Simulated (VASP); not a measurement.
# LuSi2 (Cmmm) in VASP: notebook

LuSi2 is run at these levels: PBEsol; tasks: electric field gradients.

Program: VASP 6.6.1. These are calculated values, not measurements. Logs are shortened: lines on timing, memory, paths and dates and some standing lists are left out, and cuts for length are marked.

## (1) The cell of the first run

It takes space group Cmmm (No. 65, orthorhombic). The conventional cell has a = 4.089 Å, b = 7.083 Å, c = 3.796 Å, α = 90.00°, β = 90.00°, γ = 90.00°. Within 3.9 Å of Lu (site symmetry mmm) lie 12 Si at 2.93 to 3.26 Å and 2 Lu at 3.80 Å. Si (site symmetry m2m) has 1 Si at 1.79 Å within 2.4 Å.

## (2) Electric field gradients, PBEsol (shortest bond scaled by 0.76)

INCAR reads:

```
SYSTEM = LuSi2
PREC     = Accurate       ! precision mode
ENCUT    = 520            ! plane-wave cutoff, eV
EDIFF    = 1E-8           ! SCF threshold, eV
ISMEAR   = -1             ! smearing method
SIGMA    = 0.05           ! smearing width, eV
LREAL    = .FALSE.        ! projectors in reciprocal space
LASPH    = .TRUE.         ! aspherical terms in the spheres
NELM     = 60             ! most SCF steps
ALGO     = Normal         ! electronic algorithm
ISIF     = 2              ! what is computed and relaxed
LWAVE    = .FALSE.        ! write WAVECAR
LCHARG   = .FALSE.        ! write CHGCAR
GGA      = PS             ! functional
LEFG     = .TRUE.       
NBANDS   = 24             ! bands
```

KPOINTS reads:

```
Automatic mesh
0
G
  9 9 8
  0 0 0
```

POSCAR reads:

```
LuSi2
1.0
    4.0893360604      0.0000000000      0.0000000000
   -2.0446680302      3.5414689129      0.0000000000
    0.0000000000      0.0000000000      3.7962180000
Lu Si
1 2
Direct
    0.0000000000      0.0000000000      0.0000000000
    0.2533333333      0.6266666667      0.5000000000
    0.7466666667      0.3733333333      0.5000000000
```

Potentials or basis: VASP PAW PBE potentials, release 64 (Lu, Si).

Started as:

```sh
$ cat potpaw_PBE.64/Lu/POTCAR potpaw_PBE.64/Si/POTCAR > POTCAR
$ mpirun -np 1 vasp_std > vasp.out
```

OUTCAR:

```text
SYSTEM = LuSi2
   PREC = Accurate
   ENCUT = 520
   EDIFF = 1E-8
   ISMEAR = -1
   LREAL = .FALSE.
   LASPH = .TRUE.
   NELM = 60
   ISIF = 2
   GGA = PS

 ion  position               nearest neighbor table
   1  0.000  0.000  0.000-   2 2.93   3 2.93   2 2.93   3 2.93   2 2.93   2 2.93   3 2.93   3 2.93
                             3 3.26   3 3.26   2 3.26   2 3.26
   2  0.253  0.627  0.500-   3 1.79   3 2.69   3 2.69   1 2.93   1 2.93   1 2.93   1 2.93   1 3.26
                             1 3.26
   3  0.747  0.373  0.500-   2 1.79   2 2.69   2 2.69   1 2.93   1 2.93   1 2.93   1 2.93   1 3.26
                             1 3.26

  LATTYP: Found a hexagonal cell.
 ALAT       =     4.0893360604
 C/A-ratio  =     0.9283213568

  Lattice vectors:

 A1 = (   4.0893360604,   0.0000000000,   0.0000000000)
 A2 = (  -2.0446680302,   3.5414689129,   0.0000000000)
 A3 = (   0.0000000000,   0.0000000000,   3.7962180000)

Analysis of symmetry for initial positions (statically):
=====================================================================
 Subroutine PRICEL returns:
 Original cell was already a primitive cell.

 Routine SETGRP: Setting up the symmetry group for a
 hexagonal supercell.

 Subroutine GETGRP returns: Found  8 space group operations
 (whereof  8 operations were pure point group operations)
 out of a pool of 24 trial point group operations.

The static configuration has the point symmetry D_2h.

Analysis of symmetry for dynamics (positions and initial velocities):
=====================================================================
 Subroutine PRICEL returns:
 Original cell was already a primitive cell.

 Routine SETGRP: Setting up the symmetry group for a
 hexagonal supercell.

 Subroutine GETGRP returns: Found  8 space group operations
 (whereof  8 operations were pure point group operations)
 out of a pool of 24 trial point group operations.

The dynamic configuration has the point symmetry D_2h.

 Subroutine INISYM returns: Found  8 space group operations
 (whereof  8 operations are pure point group operations),
 and found     1 'primitive' translations

----------------------------------------------------------------------------------------

                                     Primitive cell

  volume of cell :      54.9778

  direct lattice vectors                    reciprocal lattice vectors
     4.089336060  0.000000000  0.000000000     0.244538474  0.141184354  0.000000000
    -2.044668030  3.541468913  0.000000000     0.000000000  0.282368708  0.000000000
     0.000000000  0.000000000  3.796218000     0.000000000  0.000000000  0.263420067

  length of vectors
     4.089336060  4.089336060  3.796218000     0.282368708  0.282368708  0.263420067

  position of ions in fractional coordinates (direct lattice)
     0.000000000  0.000000000  0.000000000
     0.253333333  0.626666667  0.500000000
     0.746666667  0.373333333  0.500000000

  ion indices of the primitive-cell ions
   primitive index   ion index
                 1           1
                 2           2
                 3           3

----------------------------------------------------------------------------------------

 KPOINTS: Automatic mesh

Automatic generation of k-mesh.
 Grid dimensions read from file:
 generate k-points for:    9    9    8

 Generating k-lattice:

  Cartesian coordinates                     Fractional coordinates (reciprocal lattice)
     0.027170942  0.015687150  0.000000000     0.111111111  0.000000000  0.000000000
     0.000000000  0.031374301  0.000000000     0.000000000  0.111111111  0.000000000
     0.000000000  0.000000000  0.032927508     0.000000000  0.000000000  0.125000000

  Length of vectors
     0.031374301  0.031374301  0.032927508

  Shift w.r.t. Gamma in fractional coordinates (k-lattice)
     0.000000000  0.000000000  0.000000000

 Subroutine IBZKPT returns following result:
 ===========================================

 Found    125 irreducible k-points:

 Following reciprocal coordinates:
            Coordinates               Weight
  0.000000  0.000000  0.000000      1.000000
  0.111111  0.000000  0.000000      2.000000
  0.000000  0.111111  0.000000      4.000000
  0.222222  0.000000  0.000000      2.000000
  0.000000  0.222222  0.000000      4.000000
  0.333333  0.000000  0.000000      2.000000
[... 16 lines left out ...]
 -0.222222 -0.444444  0.000000      4.000000
  0.444444  0.333333  0.000000      4.000000
 [... further k-points ...]
   k-points           NKPTS =    125   k-points in BZ     NKDIM =    125   number of bands    NBANDS=     24
   number of dos      NEDOS =    301   number of ions     NIONS =      3
   total plane-waves  NPLWV =  25200
   dimension x,y,z NGX =    30 NGY =   30 NGZ =   28
   dimension x,y,z NGXF=    60 NGYF=   60 NGZF=   56
   ions per type =               1   2
   NGX,Y,Z   is equivalent  to a cutoff of  12.20, 12.20, 12.26 a.u.
   NGXF,Y,Z  is equivalent  to a cutoff of  24.39, 24.39, 24.52 a.u.
 SYSTEM =  LuSi2
   PREC   = accura    normal or accurate (medium, high low for compatibility)
   ISTART =      0    job   : 0-new  1-cont  2-samecut
   ICHARG =      2    charge: 1-file 2-atom 10-const
   ISPIN  =      1    spin polarized calculation?
   LNONCOLLINEAR =      F non collinear calculations
   LSORBIT =      F    spin-orbit coupling
   LASPH  =      T    aspherical Exc in radial PAW
   ENCUT  =  520.0 eV  38.22 Ry    6.18 a.u.   7.60  7.60  7.06*2*pi/ulx,y,z
   NELM   =     60;   NELMIN=  2; NELMDL= -5     # of ELM steps
   EDIFF  = 0.1E-07   stopping-criterion for ELM
   LREAL  =      F    real-space projection
   EDIFFG = 0.1E-06   stopping-criterion for IOM
   NSW    =      0    number of steps for IOM
   IBRION =     -1    ionic relax: 0-MD 1-quasi-New 2-CG
   NFREE  =      0    steps in history (QN), initial steepest desc. (CG)
   ISIF   =      2    stress and relaxation
   ISYM   =      2    0-nonsym 1-usesym 2-fastsym
   POTIM  = 0.5000    time-step for ionic-motion
   TEBEG  =    0.0;   TEEND  =   0.0 temperature during run
   PSTRESS=    0.0 pullay stress
   NELECT =      33.0000    total number of electrons
   NUPDOWN=      -1.0000    fix difference up-down
   EMIN   =  10.00;   EMAX   =-10.00  energy-range for DOS
   EFERMI =   0.00;   METHOD = LEGACY
   ISMEAR =    -1;   SIGMA  =   0.05  broadening in eV -4-tet -1-fermi 0-gaus
   EFERMI_NEDOS =   21; number of points for ismear=-14 and -15
   IALGO  =     38    algorithm
   IMIX   =      4    mixing-type and parameters
     AMIX     =   0.40;   BMIX     =  1.00
     AMIX_MAG =   1.60;   BMIX_MAG =  1.00
  volume/ion in A,a.u.               =      18.33       123.67
  Fermi-wavevector in a.u.,A,eV,Ry     =   1.380968  2.609652 25.947306  1.907073
  Thomas-Fermi vector in A             =   2.505796
   LORBIT       =      0    0 simple, 1 ext, 2 COOP (PROOUT), +10 PAW based schemes
   GGA     = PS    functional components
   LHFCALC =     F    Hartree Fock is set to
   AEXX    =    0.0000 exact exchange contribution
   IVDW    =     0    specifies the selected vdW correction
   LEPSILON=     F    determine dielectric tensor
   LRPA    =     F    only Hartree local field effects (RPA)
 non-spin polarized calculation
  energy-cutoff  :      520.00
  volume of cell :       54.98
 maximum number of plane-waves:      1506
   NGX = 15   NGY = 15   NGZ = 15

 number of electron      33.0000002 magnetization

 Free energy of the ion-electron system (eV)
  ---------------------------------------------------
  ext. energy  EPLUGINS =         0.00000000
  ---------------------------------------------------
  free energy    TOTEN  =       -15.15188138 eV

  energy without entropy =      -15.14224307  energy(sigma->0) =      -15.14706222

 E-fermi :   6.5914     XC(G=0): -11.1826

 val. band max:        6.5572600580   @ k =  -0.2222  -0.4444   0.1250
 cond. band min:       6.5937861016   @ k =  -0.2222  -0.4444   0.2500
 fundamental gap:      0.0365260436
 Fermi energy:         6.5914086180

 k-point     1 :       0.0000    0.0000    0.0000
  band No.  band energies     occupation
      1     -49.9389      2.00000
      2     -20.6111      2.00000
      3     -20.5975      2.00000
      4     -20.5878      2.00000
      5      -6.1083      2.00000
      6       1.2306      2.00000
[... 16 lines left out ...]
     23      10.5892      0.00000
     24      11.7419      0.00000
[... 598 lines left out ...]
      2     -20.6809      2.00000
      3     -20.6323      2.00000
      4     -20.5854      2.00000
      5      -4.2047      2.00000
      6      -1.2909      2.00000
[... 16 lines left out ...]
     23      12.4574      0.00000
     24      13.2568      0.00000

 [... further k-points ...]
[... 5 lines left out ...]
  --------------------------------------------------------------------------------------
  -------------------------------------------------------------------------------------
  Total       14.4433464      3.3301958     -1.0545725      9.6242707      0.0000000      0.0000000
  in kB      420.9117298     97.0494255    -30.7326235    280.4729829      0.0000000      0.0000000
  external PRESSURE =     162.4095106 kB  Pullay stress =       0.0000000 kB

 VOLUME and BASIS-vectors are now :
 -----------------------------------------------------------------------------
  energy-cutoff  :      520.00
  volume of cell :       54.98
      direct lattice vectors                 reciprocal lattice vectors
     4.089336060  0.000000000  0.000000000     0.244538474  0.141184354  0.000000000
    -2.044668030  3.541468913  0.000000000     0.000000000  0.282368708  0.000000000
     0.000000000  0.000000000  3.796218000     0.000000000  0.000000000  0.263420067

 POSITION                                       TOTAL-FORCE (eV/Angst)
 -----------------------------------------------------------------------------------
      0.00000      0.00000      0.00000        -0.000000      0.000000      0.000000
     -0.24536      2.21932      1.89811        12.374224      7.144262      0.000000
      2.29003      1.32215      1.89811       -12.374224     -7.144262      0.000000
 -----------------------------------------------------------------------------------
    total drift:                                0.000000      0.000000     -0.000000

  FREE ENERGIE OF THE ION-ELECTRON SYSTEM (eV)
  ---------------------------------------------------
  free  energy   TOTEN  =       -15.1518813755 eV

  energy  without entropy=      -15.1422430739  energy(sigma->0) =      -15.14706222

 Electric field gradients (V/A^2)
---------------------------------------------------------------------
 ion       V_xx      V_yy      V_zz      V_xy      V_xz      V_yz
---------------------------------------------------------------------
   1      55.912   -10.225   -45.687    57.279    -0.000    -0.000
   2     -22.525    11.989    10.536   -29.890    -0.000    -0.000
   3     -22.525    11.989    10.536   -29.890    -0.000    -0.000
---------------------------------------------------------------------

 Electric field gradients after diagonalization (V/A^2)
 (convention: |V_zz| > |V_xx| > |V_yy|)
----------------------------------------------------------------------
 ion       V_xx      V_yy      V_zz     asymmetry (V_yy - V_xx)/ V_zz
----------------------------------------------------------------------
   1     -45.687   -43.295    88.983       0.027
   2      29.246    10.536   -39.781       0.470
   3      29.246    10.536   -39.781       0.470
----------------------------------------------------------------------

           NMR quadrupolar parameters

 Cq : quadrupolar parameter    Cq=e*Q*V_zz/h
 eta: asymmetry parameters     (V_yy - V_xx)/ V_zz
 Q  : nuclear electric quadrupole moment in mb (millibarn)
----------------------------------------------------------------------
 ion       Cq(MHz)       eta       Q (mb)
----------------------------------------------------------------------
   1       0.215       0.027       1.000
   2      -0.096       0.470       1.000
   3      -0.096       0.470       1.000
----------------------------------------------------------------------
```

Wall time 83 s (1 thread of Intel Xeon 6975P-C (Granite Rapids), shared host); peak memory 0.3 GiB.

Results:

```
Free energy                             : -15.1519 eV
Pressure                                : 16.2 GPa
Largest force                           : 14.289 eV/Å
Band gap on the k mesh                  : zero (an odd number of electrons rules out a gap without spin polarisation)
Largest electric field gradient by atom : Lu +89.0; Si -39.8 V/Å²
```

Forces on the atoms (eV/Å):
```
Lu    0.000   0.000   0.000
Si   12.374   7.144   0.000
Si  -12.374  -7.144   0.000
```

Electric field gradients, principal values (V/Å²):
| atom | least | middle | greatest (by size) |
| --- | --- | --- | --- |
| 1 Lu | -43.295 | -45.687 | 88.983 |
| 2 Si | 10.536 | 29.246 | -39.781 |
| 3 Si | 10.536 | 29.246 | -39.781 |

Caveat: the cell differs from its parent crystal (shortest bond scaled by 0.76); the stress differs along the axes, from -3 to 42 GPa; without QUAD_EFG the Cq values of the log hold for a quadrupole moment of 1 mb, not for the nuclei; the PAW data sets were made with another functional, which shifts forces and pressure a little; spin-orbit coupling is left out, which moves the levels of the heavy elements; an odd number of electrons without spin polarisation forces a metal; a magnetic or distorted state may lie lower.

(Part 1 of 2 ends here.)

The gap in the log of VASP goes by the Fermi energy; the results here count the filled bands.